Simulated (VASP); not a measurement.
These are vdW-DF2, VASP's PBE PAW potentials (set 64) (plane waves; VASP) values and carry that method's errors. For the first row: Settings: 520 eV cut-off, 12×12×10 Γ-centred mesh, first-order Methfessel-Paxton smearing of 0.10 eV, potentials Cu Au.

```tsv
system	energy (eV/atom)
CuAu (L1_0)	-0.2859
Cu (fcc)	-0.3709
Au (fcc)	-0.1126
```

The references are the elements' solids at the same level; no temperature or zero-point terms are added.  Spin-orbit coupling is left out.

Problem. What is the formation energy per atom of CuAu?

Solution. The references average (1×(-0.3709) + 1×(-0.1126))/2 = -0.2418 eV, so the formation energy is -0.2859 − (-0.2418) = -0.044 eV/atom. Measured: -0.093 eV/atom at 320 K (as given by Niraj K. Nepal et al., Physical Review B (2019), arXiv:1905.09348).
